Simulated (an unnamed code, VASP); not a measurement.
# Cross-check of Te3As2 (C2/m) between VASP and the unnamed code

One calculation is typed for both programs; each brings its own data sets. How far apart do they land? The cell is taken from a series of runs on this material, whose earlier steps may have relaxed, scaled, displaced or heated it; both programs get it as it stands.

Program: the unnamed code. Level of theory: plane waves, with VASP 6.6.1 beside it; PBE. Results are calculated unless marked as measured.

## Step 1: The structure

It takes space group C2/m (No. 12, monoclinic). The conventional cell has a = 15.003 Å, b = 4.035 Å, c = 10.155 Å, α = 90.00°, β = 94.30°, γ = 90.00°. Nearest to Te lie 3 As at 2.73 to 3.01 Å. Te has 3 As at 2.64 to 2.95 Å nearest. Nearest to Te lie 3 As at 2.75 to 2.83 Å. As has 3 Te at 2.64 to 2.73 Å nearest. As has 6 Te at 2.75 to 3.01 Å nearest. Farther neighbours and most contacts between anions are not listed.

## Step 2: VASP: relaxation of cell and atoms, PBE

The relaxed volume is the usual yardstick between codes: in a stiff, nearly cubic crystal its relative difference is about their pressure difference at one cell divided by the bulk modulus.

Lines of VASP's logs that name or quote its potential files are left out.

File INCAR:

```
SYSTEM = Te3As2
PREC = Accurate
ENCUT = 500
EDIFF = 1E-07
NELM = 120
ISMEAR = -1
SIGMA = 0.01
LREAL = .FALSE.
ALGO = Normal
GGA = PE
NBANDS = 38
LORBIT = 11
LWAVE = .FALSE.
LCHARG = .FALSE.
ISIF = 3
IBRION = 2
NSW = 80
EDIFFG = -0.005
LASPH = .TRUE.
GGA_COMPAT = .FALSE.
NELMIN = 4
EFERMI = MIDGAP
KPAR = 2
```

File POSCAR:

```
Te3As2
1.0
    7.5016390000     -2.0175740000      0.0000000000
    7.5016390000      2.0175740000      0.0000000000
   -0.7611170000      0.0000000000     10.1261520000
Te As
6 4
Direct
    0.0404449029      0.0404449029      0.2883828921
    0.9595551638      0.9595551638      0.7116171079
    0.7779438369      0.7779438369      0.3333254330
    0.2220562297      0.2220562297      0.6666745670
    0.3683496812      0.3683496812      0.0281883977
    0.6316503904      0.6316503904      0.9718117010
    0.6212295757      0.6212295757      0.4347071820
    0.3787704243      0.3787704243      0.5652928180
    0.2072374858      0.2072374858      0.1413759146
    0.7927625808      0.7927625808      0.8586240854
```

File KPOINTS:

```
Automatic mesh
0
Gamma
7 7 3
0 0 0
```

Potentials, in the order of the species: Te and As (PBE family, release 64).

On the command line:

```sh
mpirun -np 2 vasp_std
```

Numbers of over 12 decimals in the logs are rounded to 6 here.

The log of the run:

```text
[banner, memory and clock lines left out]
running    2 mpi-ranks, on    1 nodes
 distrk:  each k-point on    1 cores,    2 groups
 distr:  one band on    1 cores,    1 groups

 POSCAR found type information on POSCAR TeAs
 POSCAR found :  2 types and      10 ions
 LDA part: xc-table for (Slater+PW92), standard interpolation
 POSCAR, INCAR and KPOINTS ok, starting setup
 FFT: planning ... GRIDC
 FFT: planning ... GRID_SOFT
 FFT: planning ... GRID
 WAVECAR not read
 entering main loop
       N       E                     dE             d eps       ncg     rms          rms(c)
DAV:   1     0.266481270922E+03    0.26648E+03   -0.20467E+04  3344   0.116E+03
DAV:   2    -0.131092106626E+02   -0.27959E+03   -0.27093E+03  4280   0.179E+02
DAV:   3    -0.370709812216E+02   -0.23962E+02   -0.23591E+02  3968   0.554E+01
DAV:   4    -0.377443478155E+02   -0.67337E+00   -0.66931E+00  4536   0.100E+01
DAV:   5    -0.377612344303E+02   -0.16887E-01   -0.16878E-01  4570   0.174E+00    0.139E+01
DAV:   6    -0.376931562746E+02    0.68078E-01   -0.83888E-02  4376   0.131E+00    0.866E+00
DAV:   7    -0.376780883267E+02    0.15068E-01   -0.16387E-01  4098   0.162E+00    0.632E-01
DAV:   8    -0.376767508018E+02    0.13375E-02   -0.20960E-02  3984   0.613E-01    0.403E-01
DAV:   9    -0.376767755796E+02   -0.24778E-04   -0.19223E-03  4468   0.161E-01    0.234E-01
DAV:  10    -0.376768005628E+02   -0.24983E-04   -0.35689E-04  4114   0.726E-02    0.706E-02
DAV:  11    -0.376768306681E+02   -0.30105E-04   -0.16723E-04  4344   0.508E-02    0.264E-02
DAV:  12    -0.376768345208E+02   -0.38527E-05   -0.30576E-05  3826   0.201E-02    0.265E-02
DAV:  13    -0.376768366531E+02   -0.21322E-05   -0.35736E-06  3988   0.753E-03    0.105E-02
DAV:  14    -0.376768370244E+02   -0.37128E-06   -0.26366E-06  3998   0.695E-03    0.444E-03
DAV:  15    -0.376768370303E+02   -0.59626E-08   -0.34357E-07  3632   0.217E-03
   1 F= -.37676837E+02 E0= -.37676837E+02  d E =-.376768E+02
[... from here on, the cycles between the ionic steps are left out ...]
   2 F= -.37687730E+02 E0= -.37687730E+02  d E =-.108928E-01
   3 F= -.37694774E+02 E0= -.37694774E+02  d E =-.179370E-01
  21 F= -.37710966E+02 E0= -.37710966E+02  d E =-.183935E-03
  22 F= -.37711006E+02 E0= -.37711006E+02  d E =-.399142E-04
  23 F= -.37711095E+02 E0= -.37711095E+02  d E =-.129497E-03
  24 F= -.37711141E+02 E0= -.37711141E+02  d E =-.175310E-03
  25 F= -.37711145E+02 E0= -.37711145E+02  d E =-.179342E-03
  26 F= -.37711188E+02 E0= -.37711188E+02  d E =-.427520E-04
  27 F= -.37711192E+02 E0= -.37711192E+02  d E =-.464978E-04
  28 F= -.37711192E+02 E0= -.37711192E+02  d E =-.467856E-04
  29 F= -.37711217E+02 E0= -.37711217E+02  d E =-.250240E-04
  30 F= -.37711249E+02 E0= -.37711249E+02  d E =-.571574E-04
  31 F= -.37711262E+02 E0= -.37711262E+02  d E =-.129285E-04
 ZBRENT: can't locate minimum, use default step
 trial-energy change:   -0.000013  1 .order   -0.000012   -0.000014   -0.000011
 step:   5.0905(harm=  7.1351)  dis= 0.00155  next Energy=   -37.711288 (dE=-0.384E-04)
 bond charge predicted
       N       E                     dE             d eps       ncg     rms          rms(c)
DAV:   1    -0.377112776713E+02   -0.15461E-04   -0.60968E-03  3344   0.274E-01    0.341E-02
DAV:   2    -0.377112898217E+02   -0.12150E-04   -0.31786E-04  4088   0.639E-02    0.141E-02
DAV:   3    -0.377112861667E+02    0.36551E-05   -0.11849E-05  4270   0.134E-02    0.836E-03
DAV:   4    -0.377112847771E+02    0.13895E-05   -0.27145E-06  4004   0.621E-03    0.350E-03
DAV:   5    -0.377112847757E+02    0.14620E-08   -0.87306E-07  3890   0.351E-03
  32 F= -.37711285E+02 E0= -.37711285E+02  d E =-.355434E-04
 curvature:  -5.24 expect dE=-0.906E-04 dE for cont linesearch -0.510E-06
 trial: gam= 1.47767 g(F)=  0.440E-05 g(S)=  0.129E-04 ort = 0.132E-05 (trialstep = 0.606E+00)
 search vector abs. value=  0.605E-04
 reached required accuracy - stopping structural energy minimisation
```

Hardware: 2 MPI ranks of Intel Xeon 6975P-C (Granite Rapids), shared host.

OUTCAR, selected parts (step 2):

```text
ion  position               nearest neighbor table
   1  0.040  0.040  0.288-   7 2.73   7 2.73   9 3.01
   2  0.960  0.960  0.712-   8 2.73   8 2.73  10 3.01
   3  0.778  0.778  0.333-   7 2.64   9 2.95   9 2.95
   4  0.222  0.222  0.667-   8 2.64  10 2.95  10 2.95
   5  0.368  0.368  0.028-   9 2.75  10 2.83  10 2.83
   6  0.632  0.632  0.972-  10 2.75   9 2.83   9 2.83
   7  0.621  0.621  0.435-   3 2.64   1 2.73   1 2.73
   8  0.379  0.379  0.565-   4 2.64   2 2.73   2 2.73
   9  0.207  0.207  0.141-   5 2.75   6 2.83   6 2.83   3 2.95   3 2.95   1 3.01
  10  0.793  0.793  0.859-   6 2.75   5 2.83   5 2.83   4 2.95   4 2.95   2 3.01

  LATTYP: Found a base centered monoclinic cell.
 ALAT       =    15.0032780000
 B/A-ratio  =     0.2689510919
 C/A-ratio  =     0.6768331442
 COS(beta)  =    -0.0749520728

 Subroutine GETGRP returns: Found  4 space group operations
 (whereof  4 operations were pure point group operations)

The static configuration has the point symmetry C_2h.

 Found     44 irreducible k-points:

   k-points           NKPTS =     44   k-points in BZ     NKDIM =     44   number of bands    NBANDS=     38

   dimension x,y,z NGX =    60 NGY =   60 NGZ =   80
   dimension x,y,z NGXF=   120 NGYF=  120 NGZF=  160

   ENCUT  =  500.0 eV  36.75 Ry    6.06 a.u.  14.16 14.16 18.51*2*pi/ulx,y,z

   NELECT =      56.0000    total number of electrons

 k-points in reciprocal lattice and weights: Automatic mesh
   0.00000000  0.00000000  0.00000000       0.007
   0.14285714  0.00000000  0.00000000       0.027
   0.28571429  0.00000000  0.00000000       0.027
   0.42857143  0.00000000 -0.00000000       0.027
   0.14285714  0.14285714  0.00000000       0.014
   0.28571429  0.14285714  0.00000000       0.027
   0.42857143  0.14285714 -0.00000000       0.027
  -0.42857143  0.14285714  0.00000000       0.027
  -0.28571429  0.14285714 -0.00000000       0.027
[...]
-0.14285714 -0.28571429  0.33333333       0.027
  -0.14285714 -0.14285714  0.33333333       0.014

 average (electrostatic) potential at core
       1 -89.5935       2 -89.5935       3 -89.5262       4 -89.5262       5 -89.4875
       6 -89.4875       7 -50.4424       8 -50.4424       9 -50.4246      10 -50.4246

 E-fermi :   5.0448

 k-point     1 :       0.0000    0.0000    0.0000
  band No.  band energies     occupation
    ...
     24       4.1318      2.00000
     25       4.2342      2.00000
     26       4.3048      2.00000
     27       4.3270      2.00000
     28       4.4311      2.00000
     29       5.8476      0.00000
     30       6.0684      0.00000
     31       6.5294      0.00000
     32       6.5805      0.00000
     33       6.6947      0.00000
    ...

 k-point     2 :       0.1429    0.0000    0.0000
  band No.  band energies     occupation
    ...
     24       3.9610      2.00000
     25       4.1368      2.00000
     26       4.2348      2.00000
     27       4.4853      2.00000
     28       4.7240      2.00000
     29       5.9792      0.00000
     30       6.1340      0.00000
     31       6.2966      0.00000
     32       6.5133      0.00000
     33       6.7885      0.00000
    ...

 k-point     3 :       0.2857    0.0000    0.0000
  band No.  band energies     occupation
    ...
     24       3.8842      2.00000
     25       4.1313      2.00000
     26       4.2179      2.00000
     27       4.2824      2.00000
     28       4.4236      2.00000
     29       6.0890      0.00000
     30       6.1318      0.00000
     31       6.2222      0.00000
     32       6.5193      0.00000
     33       7.0435      0.00000
    ...

  Total        0.0305366      0.0319126      0.0258076      0.0000000      0.0000000     -0.0053182
  in kB        0.1598594      0.1670631      0.1351033      0.0000000      0.0000000     -0.0278411
  external PRESSURE =       0.1540086 kB  Pullay stress =       0.0000000 kB

  energy-cutoff  :      500.00
  volume of cell :      306.05
      direct lattice vectors                 reciprocal lattice vectors
     7.467465542 -2.035421799 -0.091854209     0.067029276 -0.245649329  0.005865930
     7.467465542  2.035421799 -0.091854209     0.067029276  0.245649329  0.005865930
    -0.882013483  0.000000000 10.078661352     0.001221774  0.000000000  0.099326447

 POSITION                                       TOTAL-FORCE (eV/Angst)
 -----------------------------------------------------------------------------------
      0.35711      0.00000      2.88152         0.001441     -0.000000     -0.003216
     13.69580      0.00000      7.01343        -0.001441     -0.000000      0.003216
     11.37914      0.00000      3.24177        -0.000673     -0.000000      0.002214
      2.67377      0.00000      6.65318         0.000673      0.000000     -0.002214
      5.50334      0.00000      0.25201         0.002214     -0.000000      0.003172
      8.54958      0.00000      9.64294        -0.002214     -0.000000     -0.003172
      8.93464      0.00000      4.31044         0.001213     -0.000000      0.001529
      5.11828      0.00000      5.58452        -0.001213     -0.000000     -0.001529
      2.93890      0.00000      1.38205         0.002791     -0.000000      0.001122
     11.11402      0.00000      8.51290        -0.002791     -0.000000     -0.001122
 -----------------------------------------------------------------------------------
    total drift:                               -0.001146      0.000000     -0.000303

  FREE ENERGIE OF THE ION-ELECTRON SYSTEM (eV)
  ---------------------------------------------------
  free  energy   TOTEN  =       -37.7112847757 eV

  energy  without entropy=      -37.7112847757  energy(sigma->0) =      -37.71128478

 reached required accuracy - stopping structural energy minimisation

 total charge
# of ion       s       p       d       tot
------------------------------------------
    1        1.405   1.879   0.030   3.315
    2        1.405   1.879   0.030   3.315
    3        1.406   1.882   0.036   3.324
    4        1.406   1.882   0.036   3.324
    5        1.405   1.884   0.031   3.320
    6        1.405   1.884   0.031   3.320
    7        1.344   1.230   0.043   2.616
    8        1.344   1.230   0.043   2.616
    9        1.369   1.170   0.059   2.599
   10        1.369   1.170   0.059   2.599
--------------------------------------------------
tot         13.860  16.091   0.397  30.347

[... 3 further parts left out ...]
```

CONTCAR:

```
Te3As2
   1.00000000000000
     7.4674655418302844   -2.0354217993555910   -0.0918542089201021
     7.4674655418302844    2.0354217993555910   -0.0918542089201021
    -0.8820134827561675    0.0000000000000000   10.0786613522611344
  Te              As
     6     4
Direct
     0.0408399493215460    0.0408399493215460    0.2866476918025765
     0.9591601173784503    0.9591601173784503    0.7133523081974239
     0.7817518002744587    0.7817518002744587    0.3358961374034257
     0.2182482663255433    0.2182482663255433    0.6641038625965741
     0.3703629166167259    0.3703629166167259    0.0317552096067314
     0.6296371549832731    0.6296371549832731    0.9682448890932678
     0.6241669698692960    0.6241669698692960    0.4390563480651711
     0.3758330301307042    0.3758330301307042    0.5609436519348290
     0.2050993619530814    0.2050993619530814    0.1408648138491996
     0.7949007046469209    0.7949007046469209    0.8591351861508006
```

The run keeps the 4 symmetry operations of its start, so it cannot find a distortion of lower symmetry.

(Continued in part 2 of 2.)

[Lines on the potential files, build, host, timing and source positions are cut from VASP's logs without a mark.]

[Logs are printed without paths, hosts, clocks, repeated set-up lines and the standing remarks that a program may print on its own settings, such as how far it seeks lower states.]

[Hosts, paths, dates, database ids (printed as entryN), source tags and the programs' standing remarks are cut or masked in the printed files.]

[VASP runs that did not converge can be left out without a line of their own.]
